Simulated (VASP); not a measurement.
# LaSiI in VASP: further runs, part 2 of 2

VASP 6.6.1. The steps go on from the part before.

## (4) Single point, PBEsol

Input file INCAR:

```
PREC = Accurate
ENCUT = 520
EDIFF = 1E-7
ISMEAR = -1
SIGMA = 0.15
LREAL = F
LASPH = T
NELM = 80
ALGO = Normal
ISIF = 2
LWAVE = F
LCHARG = F
GGA = PS
NBANDS = 31
```

Input file KPOINTS:

```
Automatic mesh
0
Gamma
  6 6 2
```

Input file POSCAR:

```
LaSiI
1.0
    4.2412085300      0.0000000000      0.0000000000
   -2.1206042600      3.6729943300      0.0000000000
    0.0000000000      0.0000000000     12.1088929900
La Si I
2 2 2
Direct
    0.0000000000      0.0000000000      0.1696531997
    0.0000000000      0.0000000000      0.8303468003
    0.3333333296      0.6666666703      0.0055351897
    0.6666666704      0.3333333297      0.9944648103
    0.3333333296      0.6666666703      0.6496684401
    0.6666666704      0.3333333297      0.3503315599
```

Potentials or basis: VASP PAW PBE potentials, release 64 (La, Si, I).

Launch:

```console
> cat potpaw_PBE.64/La/POTCAR potpaw_PBE.64/Si/POTCAR potpaw_PBE.64/I/POTCAR > POTCAR
> mpirun -np 1 vasp_std > vasp.out
```

OUTCAR:

```text
PREC = Accurate
   ENCUT = 520
   EDIFF = 1E-7
   ISMEAR = -1
   LREAL = F
   LASPH = T
   NELM = 80
   ISIF = 2
   GGA = PS

 ion  position               nearest neighbor table
   1  0.000  0.000  0.170-   3 3.15   3 3.15   3 3.15   4 3.24   4 3.24   4 3.24   6 3.28   6 3.28
                             6 3.28
   2  0.000  0.000  0.830-   4 3.15   4 3.15   4 3.15   3 3.24   3 3.24   3 3.24   5 3.28   5 3.28
                             5 3.28
   3  0.333  0.667  0.006-   4 2.45   4 2.45   4 2.45   1 3.15   1 3.15   1 3.15   2 3.24   2 3.24
                             2 3.24
   4  0.667  0.333  0.994-   3 2.45   3 2.45   3 2.45   2 3.15   2 3.15   2 3.15   1 3.24   1 3.24
                             1 3.24
   5  0.333  0.667  0.650-   2 3.28   2 3.28   2 3.28
   6  0.667  0.333  0.350-   1 3.28   1 3.28   1 3.28

  LATTYP: Found a hexagonal cell.
 ALAT       =     4.2412085300
 C/A-ratio  =     2.8550572094

  Lattice vectors:

 A1 = (   4.2412085300,   0.0000000000,   0.0000000000)
 A2 = (  -2.1206042600,   3.6729943300,   0.0000000000)
 A3 = (   0.0000000000,   0.0000000000,  12.1088929900)

Analysis of symmetry for initial positions (statically):
=====================================================================
 Subroutine PRICEL returns:
 Original cell was already a primitive cell.

 Routine SETGRP: Setting up the symmetry group for a
 hexagonal supercell.

 Subroutine GETGRP returns: Found 12 space group operations
 (whereof 12 operations were pure point group operations)
 out of a pool of 24 trial point group operations.

The static configuration has the point symmetry D_3d.

Analysis of symmetry for dynamics (positions and initial velocities):
=====================================================================
 Subroutine PRICEL returns:
 Original cell was already a primitive cell.

[... 123 lines left out ...]
     AMIX     =   0.40;   BMIX     =  1.00
     AMIX_MAG =   1.60;   BMIX_MAG =  1.00
  volume/ion in A,a.u.               =      31.44       212.16
  Fermi-wavevector in a.u.,A,eV,Ry     =   1.007753  1.904378 13.817627  1.015567
  Thomas-Fermi vector in A             =   2.140578
   LORBIT       =      0    0 simple, 1 ext, 2 COOP (PROOUT), +10 PAW based schemes
   GGA     = PS    functional components
   LHFCALC =     F    Hartree Fock is set to
   AEXX    =    0.0000 exact exchange contribution
   IVDW    =     0    specifies the selected vdW correction
   LEPSILON=     F    determine dielectric tensor
   LRPA    =     F    only Hartree local field effects (RPA)
 non-spin polarized calculation
  energy-cutoff  :      520.00
  volume of cell :      188.63
 maximum number of plane-waves:      5112
 NGX is ok and might be reduce to    32
   NGX = 15   NGY = 15   NGZ = 45

 number of electron      44.0000003 magnetization

 Free energy of the ion-electron system (eV)
  ---------------------------------------------------
  ext. energy  EPLUGINS =         0.00000000
  ---------------------------------------------------
  free energy    TOTEN  =       -32.73393461 eV

  energy without entropy =      -32.57965959  energy(sigma->0) =      -32.65679710

 E-fermi :   6.1530     XC(G=0):  -9.1548

 val. band max:        6.1044376480   @ k =   0.1667   0.1667   0.0000
 cond. band min:       6.4315203559   @ k =   0.1667  -0.0000   0.0000
 fundamental gap:      0.3270827079
 Fermi energy:         6.1530328729

 k-point     1 :       0.0000    0.0000    0.0000
  band No.  band energies     occupation
      1     -26.5113      2.00000
      2     -26.4972      2.00000
      3     -10.6849      2.00000
      4     -10.3707      2.00000
      5     -10.0889      2.00000
      6     -10.0889      2.00000
[... 465 lines left out ...]
     30       8.2643      0.00000
     31       8.3228      0.00000

------------------------ aborting loop because EDIFF is reached ----------------------------------------

  FORCE on cell =-STRESS in cart. coord.  units (eV):
  Direction    XX          YY          ZZ          XY          YZ          ZX
  --------------------------------------------------------------------------------------
  -------------------------------------------------------------------------------------
  Total       -2.6012289     -2.6012289     -2.3706725     -0.0000000      0.0000000      0.0000000
  in kB      -22.0940239    -22.0940239    -20.1357506     -0.0000000      0.0000000      0.0000000
  external PRESSURE =     -21.4412661 kB  Pullay stress =       0.0000000 kB

 VOLUME and BASIS-vectors are now :
 -----------------------------------------------------------------------------
  energy-cutoff  :      520.00
  volume of cell :      188.63
      direct lattice vectors                 reciprocal lattice vectors
     4.241208530  0.000000000  0.000000000     0.235781852  0.136128715  0.000000000
    -2.120604260  3.672994330  0.000000000     0.000000000  0.272257431  0.000000000
     0.000000000  0.000000000 12.108892990     0.000000000  0.000000000  0.082583932

 POSITION                                       TOTAL-FORCE (eV/Angst)
 -----------------------------------------------------------------------------------
      0.00000      0.00000      2.05431        -0.000000     -0.000000      0.010449
      0.00000      0.00000     10.05458        -0.000000      0.000000     -0.010449
     -0.00000      2.44866      0.06703        -0.000000      0.000000     -0.023793
      2.12060      1.22433     12.04187        -0.000000      0.000000      0.023793
     -0.00000      2.44866      7.86677         0.000000      0.000000      0.258299
      2.12060      1.22433      4.24213         0.000000      0.000000     -0.258299
 -----------------------------------------------------------------------------------
    total drift:                                0.000000     -0.000000      0.000000

  FREE ENERGIE OF THE ION-ELECTRON SYSTEM (eV)
  ---------------------------------------------------
  free  energy   TOTEN  =       -32.7339346128 eV

  energy  without entropy=      -32.5796595897  energy(sigma->0) =      -32.65679710
```

Wall time 8.2 min (1 thread of Intel Xeon 8259CL, shared host); peak memory 0.35 GiB.

Results:

| Property | Result |
| --- | --- |
| Free energy | -32.7339 eV |
| Pressure | -2.1 GPa |
| Largest force | 0.258 eV/Å |
| Band gap on the k mesh | zero (bands 22 and 23 overlap by 1.07 eV) |

Forces in eV/Å, atoms in the order of the input:
```
La   0.000  0.000  0.010
La   0.000  0.000 -0.010
Si   0.000  0.000 -0.024
Si   0.000  0.000  0.024
I    0.000  0.000  0.258
I    0.000  0.000 -0.258
```

Stress tensor (GPa, compression positive):
```
-2.21  0.00  0.00
 0.00 -2.21  0.00
 0.00  0.00 -2.01
```

Caveat: the PAW data sets were made with another functional, which shifts forces and pressure a little; spin-orbit coupling is left out, which moves the levels of the heavy elements.

## (5) Summary

| cell | gap on the mesh (eV) | pressure (GPa) | largest force (eV/Å) |
| --- | --- | --- | --- |
| as given, atomic positions A | none | -1.0 | 0.88 |
| as given, atomic positions B | none | -1.6 | 0.41 |
| as given, atomic positions C | none | -2.1 | 0.26 |

Alike in all rows: task single point; level PBEsol; potentials or basis VASP PAW PBE potentials, release 64 (La, Si, I); no spin polarisation; k mesh 6 × 6 × 2; cutoff (eV) 520; smearing fermi-dirac 0.15 eV.

Caveats: the PAW data sets were made with another functional, which shifts forces and pressure a little; spin-orbit coupling is left out, which moves the levels of the heavy elements.

Absolute energies hang on the potentials; compare differences alone.

The gap in the log of VASP goes by the Fermi energy; the results here count the filled bands.